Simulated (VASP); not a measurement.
# Mesh, vacuum, cutoff and functional for a single sheet of WS2, part 2 of 2

Wanted: the error that each setting leaves in the work function or ionisation potential of a single sheet of WS2.

VASP 6.6.1, plane waves and PAW; the level of theory is named at each step.

So far, highest filled level below the vacuum (eV): step 2 (the base run, PBE) 5.70; step 3 (another mesh, mesh points along a 3, k-mesh 3×3×1, PBE) 5.65; step 11 (a lower cutoff, ENCUT 210, PBE) 5.68; step 12 (a lower cutoff, ENCUT 280, PBE) 5.70; step 15 (another level, functional LDA, disp none) 5.98.

## (17) Another level, functional RPBE, disp none

This step: RPBE, no spin polarisation; plane waves and PAW (S, W) (VASP 6.6.1).

INCAR reads:

```
SYSTEM = WS2
PREC = Normal
ENCUT = 350
EDIFF = 1E-06
NELM = 120
ISMEAR = 0
SIGMA = 0.05
LREAL = .FALSE.
ALGO = Normal
GGA = RP
NBANDS = 15
LASPH = .TRUE.
LORBIT = 11
LWAVE = .FALSE.
LCHARG = .FALSE.
KPAR = 4
IDIPOL = 3
LDIPOL = .TRUE.
DIPOL = 0.5 0.5 0.5
LVHAR = .TRUE.
LVACPOTAV = .TRUE.
```

POSCAR reads:

```
WS2
1.0
    3.1800000000      0.0000000000      0.0000000000
   -1.5900000000      2.7539607840      0.0000000000
    0.0000000000      0.0000000000     18.1250000000
S W
2 1
Direct
    0.6666666670      0.3333333330      0.5862068970
    0.6666666670      0.3333333330      0.4137931030
    0.3333333330      0.6666666670      0.5000000000
```

KPOINTS reads:

```
Automatic mesh
0
Gamma
9 9 1
0 0 0
```

The projector-augmented-wave data sets are S and W (PBE family, release 64).

The run is started by

```bash
mpirun -np 4 vasp_std
```

Elapsed: 4.8 s, on 4 MPI ranks of Intel Xeon 6975P-C (Granite Rapids), shared host; peak memory 0.59 GiB; 16 s of CPU time.

Against the base run its depth below the vacuum changes by -0.10 eV.

## (18) Another level, functional optB88-vdW, disp nonlocal

This step: optB88-vdW, no spin polarisation; plane waves and PAW (S, W) (VASP 6.6.1).

Edit INCAR of step 17 so:

```diff
@@ -9,5 +9,9 @@
 ALGO = Normal
-GGA = RP
+GGA = BO
+AGGAC = 0
+LUSE_VDW = .TRUE.
+PARAM1 = 0.1833333333
+PARAM2 = 0.22
+LASPH = .TRUE.
 NBANDS = 15
-LASPH = .TRUE.
 LORBIT = 11
```

POSCAR is that of step 17.

KPOINTS is that of step 17.

The run is started by

```bash
mpirun -np 4 vasp_std
```

It took 35 s on 4 MPI ranks; peak memory 1.2 GiB.

Against the base run its depth below the vacuum changes by +0.29 eV.

## (19) Another level, functional r2SCAN, disp none

This step: r2SCAN, no spin polarisation; plane waves and PAW (S, W) (VASP 6.6.1).

Edit INCAR of step 18 so:

```diff
@@ -9,7 +9,3 @@
 ALGO = Normal
-GGA = BO
-AGGAC = 0
-LUSE_VDW = .TRUE.
-PARAM1 = 0.1833333333
-PARAM2 = 0.22
+METAGGA = R2SCAN
 LASPH = .TRUE.
```

POSCAR is that of step 18.

KPOINTS is that of step 18.

The run is started by

```bash
mpirun -np 4 vasp_std
```

The job ended after 9.6 s (4 MPI ranks; peak memory 0.61 GiB; 36 s of CPU time).

Against the base run its depth below the vacuum changes by +0.22 eV.

## (20) Comparing the runs

Times are for 4 MPI ranks of Intel Xeon 6975P-C (Granite Rapids), shared host. Results by setting:

| no. | functional | highest filled level below the vacuum (eV) | time | memory (GiB) |
| --- | --- | --- | --- | --- |
| 1 | LDA | 5.976 | 3.2 s | 0.55 |
| 2 | PBEsol | 5.749 | 4.2 s | 0.61 |
| 3 | RPBE | 5.6 | 4.8 s | 0.59 |
| 4 | optB88-vdW | 5.989 | 35 s | 1.2 |
| 5 | r2SCAN | 5.921 | 9.6 s | 0.61 |

## (21) With spin orbit coupling

This step: PBE, spin-orbit coupling, no spin polarisation; plane waves and PAW (S, W) (VASP 6.6.1).

For heavy elements spin-orbit coupling shifts the highest filled levels.

Edit INCAR of step 19 so:

```diff
@@ -9,5 +9,10 @@
 ALGO = Normal
-METAGGA = R2SCAN
+GGA = PE
+LNONCOLLINEAR = .TRUE.
+MAGMOM = 0 0 0 0 0 0 0 0 0
+NBANDS = 30
+GGA_COMPAT = .FALSE.
 LASPH = .TRUE.
-NBANDS = 15
+LSORBIT = .TRUE.
+LMAXMIX = 4
 LORBIT = 11
```

POSCAR is that of step 19.

KPOINTS is that of step 19.

The run is started by

```bash
mpirun -np 4 vasp_ncl
```

Run time: 20 s. Hardware: 4 MPI ranks; peak memory 1.1 GiB; 77 s of CPU time.

Numbers from this step:

- electronic cycles: 23
- free energy (TOTEN): -23.88 eV
- Fermi energy: -1.365 eV
- vacuum levels: 3.835, 3.835 eV
- ionisation potentials of the upper and lower face: 5.481, 5.481 eV
- electron affinities of the upper and lower face: 3.934, 3.934 eV
- highest filled level below the vacuum: 5.481 eV
- gap on the k-mesh: 1.547 eV
- least direct gap on the k-mesh: 1.547 eV

The spin moment in the PAW sphere vanishes on all atoms.

Against the base run its depth below the vacuum changes by -0.22 eV.

## (22) The ladder

Times are for 4 MPI ranks of Intel Xeon 6975P-C (Granite Rapids), shared host. The series side by side:

| no. | run | electronic cycles | bands | irreducible k-points | free energy (TOTEN) (eV) | pressure (GPa) | time | memory (GiB) |
| --- | --- | --- | --- | --- | --- | --- | --- | --- |
| 1 | base run | 22 | 15 | 12 | -23.72 | 0.2753 | 4.4 s | 0.58 |
| 2 | series over the cutoff | 22 | 15 | 12 | -23.63 | -1.458 | 2.6 s | 0.49 |
| 3 | series over the cutoff | 21 | 15 | 12 | -23.69 | 0.05309 | 4.2 s | 0.51 |
| 4 | series over the smearing | 22 | 15 | 12 | -23.72 | 0.2753 | 4.4 s | 0.61 |
| 5 | series over the smearing | 22 | 15 | 12 | -23.72 | 0.2754 | 4.6 s | 0.6 |
| 6 | with spin orbit coupling | 23 | 30 | 19 | -23.88 | 0.2618 | 20 s | 1.1 |

## (23) All runs together

This step: slab, study of settings, base PBE; plane waves and PAW (VASP 6.6.1).

Derived from the runs above.

Numbers from this step:

```
highest filled level below the vacuum : 5.703 eV
```

Energies of other functionals are not comparable and are left out. All runs:

| change from the base run | level below the vacuum (eV) | shift (eV) | energy change (meV/atom) | core seconds |
| --- | --- | --- | --- | --- |
| base | 5.703 | 0 | 0 | 17.6 |
| mesh 3 x 3 | 5.651 | -0.051 | 6.4 | 11.2 |
| mesh 6 x 6 | 5.7 | -0.003 | 0.9 | 15.2 |
| mesh 12 x 12 | 5.703 | 0 | 0 | 20.8 |
| vacuum 5 A | - | - | 11.6 | 11.2 |
| vacuum 8 A | 5.686 | -0.017 | -0.1 | 11.2 |
| vacuum 24 A | 5.704 | 0.001 | 0.1 | 23.2 |
| cutoff 210 eV | 5.681 | -0.021 | 29.5 | 10.4 |
| cutoff 280 eV | 5.703 | 0 | 9 | 16.8 |
| smearing 0.02 eV | 5.703 | 0 | 0 | 17.6 |
| smearing 0.4 eV | 5.703 | 0 | 0 | 18.4 |
| LDA | 5.976 | 0.273 | - | 12.8 |
| PBEsol | 5.749 | 0.046 | - | 16.8 |
| RPBE | 5.6 | -0.103 | - | 19.2 |
| optB88-vdW | 5.989 | 0.287 | - | 140 |
| r2SCAN | 5.921 | 0.219 | - | 38.4 |
| spin-orbit coupling | 5.481 | -0.221 | - | 80 |

## (24) Results

```yaml
highest_filled_level_below_the_vacuum: 5.70 eV
```

**Reading.** The base run puts the highest filled level 5.70 eV below the vacuum at the upper face. Among the meshes tried the largest shift is -0.05 eV (mesh 3 x 3, at 0.64 times the cost). Among the vacuum widths the largest shift is -0.02 eV (vacuum 8 A, at 0.64 times the cost). Among the lower cutoffs the largest shift is -0.02 eV (cutoff 210 eV, at 0.59 times the cost). The smearing widths shift it by about 0.01 eV or less. With vacuum 5 A no flat vacuum forms, so no level is given there, and the line on vacuum widths holds for the others alone. The functionals span 0.39 eV, from RPBE to optB88-vdW. The program warns that it found no field-free region at its default tolerance, also in runs whose level could not be checked against a flat part of the potential; that adds doubt to those levels. The thickness of the slab was not varied, and the small cell can't reconstruct. Costs come from a shared host, and the base run also writes a finer density of states, so small ratios mean little. All runs hold the atoms as cut and share one family of PAW data sets, so relaxation and each functional's own lattice are left out.

[Lines on the potential files, build, host, timing and source positions are cut from VASP's logs without a mark.]

[Logs are printed without paths, hosts, clocks, repeated set-up lines and the standing remarks that a program may print on its own settings, such as how far it seeks lower states.]

[Hosts, paths, dates, database ids (printed as entryN), source tags and the programs' standing remarks are cut or masked in the printed files.]

[Runs that stopped without an error message from VASP are left out.]

[In band tables of VASP the shares of atoms and orbitals are scaled to a sum of 1 inside the atoms' spheres.]
